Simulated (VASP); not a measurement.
# NdN (Fm-3m) in VASP: further runs, part 2 of 2

VASP 6.6.1.

## (3) Single point, r2SCAN, collinear spin

POSCAR

```
NdN
1.0
    0.0000000000      5.1000000000      5.1000000000
    2.5500000000      0.0000000000      2.5500000000
    2.5500000000      2.5500000000      0.0000000000
N Nd
2 2
Direct
    0.0000000000      0.0000000000      0.0000000000
    0.5000000000      0.0000000000      0.0000000000
    0.2500000000      0.5000000000      0.5000000000
    0.7500000000      0.5000000000      0.5000000000
```

INCAR.step1

```
SYSTEM = NdN
PREC = Accurate
ENCUT = 520
ISMEAR = -1
SIGMA = 0.03
LREAL = .FALSE.
LASPH = .TRUE.
NELM = 150
ISPIN = 2
MAGMOM = 0 0 0 3
LMAXMIX = 6
NBANDS = 31
GGA = PE
ALGO = Normal
EDIFF = 1E-4
LWAVE = .TRUE.
LCHARG = .FALSE.
```

INCAR.step2

```
SYSTEM = NdN
PREC = Accurate
ENCUT = 520
EDIFF = 1E-6
ISMEAR = -1
SIGMA = 0.03
LREAL = .FALSE.
LASPH = .TRUE.
NELM = 150
ALGO = Normal
ISIF = 2
LWAVE = .FALSE.
LCHARG = .FALSE.
ISPIN = 2
MAGMOM = 0 0 0 3
LORBIT = 11
LMAXMIX = 6
METAGGA = R2SCAN
LMIXTAU = .TRUE.
NBANDS = 31
ISTART = 1
```

KPOINTS

```
Automatic mesh
0
G
  3 6 6
  0 0 0
```

Potentials or basis: VASP PAW PBE potentials, release 64 (N, Nd).

Started as:

```
$ cat potpaw_PBE.64/N/POTCAR potpaw_PBE.64/Nd/POTCAR > POTCAR
$ cp INCAR.step1 INCAR
$ mpirun -np 1 vasp_std > vasp.out
$ cp INCAR.step2 INCAR
$ mpirun -np 1 vasp_std > vasp.out
```

OUTCAR:

```text
SYSTEM = NdN
   PREC = Accurate
   ENCUT = 520
   EDIFF = 1E-6
   ISMEAR = -1
   LREAL = .FALSE.
   LASPH = .TRUE.
   NELM = 150
   ISIF = 2
   ISPIN = 2
   LORBIT = 11
   METAGGA = R2SCAN
   ISTART = 1

 ion  position               nearest neighbor table
   1  0.000  0.000  0.000-   4 2.55   3 2.55   4 2.55   3 2.55   4 2.55   3 2.55
   2  0.500  0.000  0.000-   3 2.55   3 2.55   4 2.55   3 2.55   4 2.55   4 2.55
   3  0.250  0.500  0.500-   1 2.55   1 2.55   2 2.55   1 2.55   2 2.55   2 2.55
   4  0.750  0.500  0.500-   2 2.55   1 2.55   2 2.55   1 2.55   2 2.55   1 2.55

  LATTYP: Found a trigonal (rhomboedric) cell.
 ALAT       =     6.2461988441
 COS(alpha) =     0.8333333333

  Lattice vectors:

 A1 = (   2.5500000000,  -2.5500000000,  -5.1000000000)
 A2 = (   5.1000000000,  -2.5500000000,  -2.5500000000)
 A3 = (   2.5500000000,  -5.1000000000,  -2.5500000000)

Analysis of symmetry for initial positions (statically):
=====================================================================
 Subroutine PRICEL returns following result:

  LATTYP: Found a face centered cubic cell.
 ALAT       =     5.1000000000

  Lattice vectors:

 A1 = (   0.0000000000,   2.5500000000,   2.5500000000)
 A2 = (   2.5500000000,   0.0000000000,   2.5500000000)
 A3 = (   2.5500000000,   2.5500000000,   0.0000000000)

   2 primitive cells build up your supercell.

 Routine SETGRP: Setting up the symmetry group for a
 trigonal (rhombohedral) supercell.

 Subroutine GETGRP returns: Found 12 space group operations
 (whereof 12 operations were pure point group operations)
 out of a pool of 12 trial point group operations.

[... 195 lines left out ...]
  ext. energy  EPLUGINS =         0.00000000
  ---------------------------------------------------
  free energy    TOTEN  =       -90.71832757 eV

  energy without entropy =      -90.70525951  energy(sigma->0) =      -90.71179354

 E-fermi :   5.6195     XC(G=0): -11.9527

 val. band max:        5.6186404727   @ k =   0.0000   0.5000   0.0000
 cond. band min:       5.6218415200   @ k =   0.0000   0.3333   0.1667
 fundamental gap:      0.0032010473
 Fermi energy:         5.6194561008

 spin component 1

 k-point     1 :       0.0000    0.0000    0.0000
  band No.  band energies     occupation
      1     -30.8305      1.00000
      2     -30.5525      1.00000
      3     -13.4410      1.00000
      4     -11.3580      1.00000
      5     -11.3577      1.00000
      6     -11.2534      1.00000
[... 533 lines left out ...]
     30       9.3750      0.00000
     31      10.2178      0.00000
 Fermi energy:         5.6194561008

 spin component 2

 k-point     1 :       0.0000    0.0000    0.0000
  band No.  band energies     occupation
      1     -32.3213      1.00000
      2     -32.1198      1.00000
      3     -14.2189      1.00000
      4     -12.4740      1.00000
      5     -12.4714      1.00000
      6     -12.3693      1.00000
[... 533 lines left out ...]
     30       7.8384      0.00000
     31       9.0894      0.00000

------------------------ aborting loop because EDIFF is reached ----------------------------------------

  FORCE on cell =-STRESS in cart. coord.  units (eV):
  Direction    XX          YY          ZZ          XY          YZ          ZX
  --------------------------------------------------------------------------------------
  -------------------------------------------------------------------------------------
  Total        0.1640985      0.1640985      0.1640985     -0.0903586      0.0903586     -0.0903586
  in kB        3.9640088      3.9640088      3.9640088     -2.1827278      2.1827278     -2.1827278
  external PRESSURE =       3.9640088 kB  Pullay stress =       0.0000000 kB

 VOLUME and BASIS-vectors are now :
 -----------------------------------------------------------------------------
  energy-cutoff  :      520.00
  volume of cell :       66.33
      direct lattice vectors                 reciprocal lattice vectors
     0.000000000  5.100000000  5.100000000    -0.098039216  0.098039216  0.098039216
     2.550000000  0.000000000  2.550000000     0.196078431 -0.196078431  0.196078431
     2.550000000  2.550000000  0.000000000     0.196078431  0.196078431 -0.196078431

 POSITION                                       TOTAL-FORCE (eV/Angst)
 -----------------------------------------------------------------------------------
      0.00000      0.00000      0.00000        -0.029149      0.029149      0.029149
      0.00000      2.55000      2.55000         0.029149     -0.029149     -0.029149
      2.55000      2.55000      2.55000         0.000000      0.000000      0.000000
      2.55000      5.10000      5.10000         0.000000      0.000000      0.000000
 -----------------------------------------------------------------------------------
    total drift:                               -0.000000     -0.000000     -0.000000

  FREE ENERGIE OF THE ION-ELECTRON SYSTEM (eV)
  ---------------------------------------------------
  free  energy   TOTEN  =       -90.7183275735 eV

  energy  without entropy=      -90.7052595089  energy(sigma->0) =      -90.71179354

 total charge

# of ion       s       p       d       f       tot
--------------------------------------------------
    1        1.264   2.388   0.000   0.000   3.653
    2        1.264   2.388   0.000   0.000   3.653
    3        2.005   5.382   0.527   3.105  11.019
    4        2.005   5.373   0.536   3.079  10.994
--------------------------------------------------
tot          6.538  15.532   1.063   6.184  29.318

 magnetization (x)

# of ion       s       p       d       f       tot
--------------------------------------------------
    1        0.010   0.146   0.000   0.000   0.156
    2        0.010   0.146   0.000   0.000   0.156
    3        0.022   0.233  -0.073  -2.955  -2.773
    4        0.023   0.238  -0.065  -2.909  -2.713
--------------------------------------------------
tot          0.065   0.762  -0.137  -5.864  -5.174
```

Run time: 11 min. Hardware: 1 thread of Intel Xeon 6975P-C (Granite Rapids), shared host; peak memory 0.28 GiB.

What came out:

```
Free energy                                           : -90.7183 eV
Pressure                                              : 0.4 GPa
Band gap on the k mesh                                : zero (filled and empty bands overlap)
Net moment                                            : -6.00 μB per cell
Site moments                                          : N +0.16; Nd -2.77, -2.71 μB
Valence electrons inside the program's atomic spheres : N 3.65; Nd 11.02, 10.99
```

Stress tensor (GPa, compression positive):
```
 0.40 -0.22 -0.22
-0.22  0.40  0.22
-0.22  0.22  0.40
```

Levels at points of the mesh, in eV from the Fermi level:
Spin up:
```tsv
k point	band 14	band 15	band 16	band 17	band 18	band 19
(0.00, 0.00, 0.00)	-1.19	-1.19	-1.17	2.22	2.54	2.73
(0.00, 0.50, 0.00)	-0.93	-0.93	-0.84	0.16	2.45	2.62
```
Spin down:
```
           k point  band 19  band 20  band 21  band 22  band 23  band 24
(0.00, 0.00, 0.00)    -0.93    -0.57    -0.56     0.46     0.46     1.46
(0.00, 0.50, 0.00)    -0.87    -0.48    -0.48    -0.38     0.00     0.41
```

Caveat: the magnetic or orbital state may not be the lowest; the PAW data sets were made with another functional, which shifts forces and pressure a little; spin-orbit coupling is left out, which moves the levels of the heavy elements; semilocal functionals describe open f shells poorly, which spoils levels, moments and volumes. With open d or f shells a metallic result of r2SCAN can be an artefact of self-interaction; +U or a hybrid may open a gap.

## (4) Single point, r2SCAN, collinear spin

POSCAR is that of step 3.

INCAR.step1

```
PREC = Accurate ; ENCUT = 520
ISMEAR = -1 ; SIGMA = 0.03
LREAL = F ; LASPH = T
NELM = 150 ; ISPIN = 2
MAGMOM = -0.15 -0.15 3.25 3.25 ; LMAXMIX = 6
NBANDS = 31 ; GGA = PE
ALGO = Normal ; EDIFF = 1E-4
LWAVE = T ; LCHARG = F
```

INCAR.step2

```
PREC = Accurate ; ENCUT = 520
EDIFF = 1E-6 ; ISMEAR = -1
SIGMA = 0.03 ; LREAL = F
LASPH = T ; NELM = 150
ALGO = Normal ; ISIF = 2
LWAVE = F ; LCHARG = F
ISPIN = 2 ; MAGMOM = -0.15 -0.15 3.25 3.25
LORBIT = 11 ; LMAXMIX = 6
METAGGA = R2SCAN ; LMIXTAU = T
NBANDS = 31 ; ISTART = 1
```

KPOINTS

```
regular mesh
0
Gamma
  3 6 6
```

Started as:

```
$ cat potpaw_PBE.64/N/POTCAR potpaw_PBE.64/Nd/POTCAR > POTCAR
$ cp INCAR.step1 INCAR
$ mpirun -np 1 vasp_std > vasp.out
$ cp INCAR.step2 INCAR
$ mpirun -np 1 vasp_std > vasp.out
```

Run time: 7.5 min. Hardware: 1 thread of Intel Xeon 6975P-C (Granite Rapids), shared host; peak memory 0.27 GiB.

It converged, with:

| Item | Value |
| --- | --- |
| Free energy | -91.1405 eV |
| Pressure | 0.9 GPa |
| Band gap on the k mesh | zero (filled and empty bands touch) |
| Net moment | 6.00 μB per cell |
| Site moments | N -0.12; Nd +2.71 μB |
| Valence electrons inside the program's atomic spheres | N 3.66; Nd 11.00 |

Levels at points of the mesh, in eV from the Fermi level:
Spin up:
```tsv
k point	band 19	band 20	band 21	band 22	band 23	band 24	band 25	band 26
(0.00, 0.00, 0.00)	-0.69	-0.68	-0.68	-0.67	1.42	1.57	1.57	1.88
(0.00, 0.50, 0.00)	-0.68	-0.67	-0.17	0.00	0.00	1.42	1.47	1.57
```
Spin down:
| k point | band 14 | band 15 | band 16 | band 17 | band 18 | band 19 |
| --- | --- | --- | --- | --- | --- | --- |
| (0.00, 0.00, 0.00) | -0.96 | -0.95 | -0.95 | 2.31 | 2.53 | 2.97 |
| (0.00, 0.50, 0.00) | -0.67 | -0.67 | -0.59 | 0.31 | 2.53 | 2.83 |

Caveat: the magnetic or orbital state may not be the lowest; the PAW data sets were made with another functional, which shifts forces and pressure a little; spin-orbit coupling is left out, which moves the levels of the heavy elements; semilocal functionals describe open f shells poorly, which spoils levels, moments and volumes. With open d or f shells a metallic result of r2SCAN can be an artefact of self-interaction; +U or a hybrid may open a gap.

The gap in the log of VASP goes by the Fermi energy; the results here count the filled bands.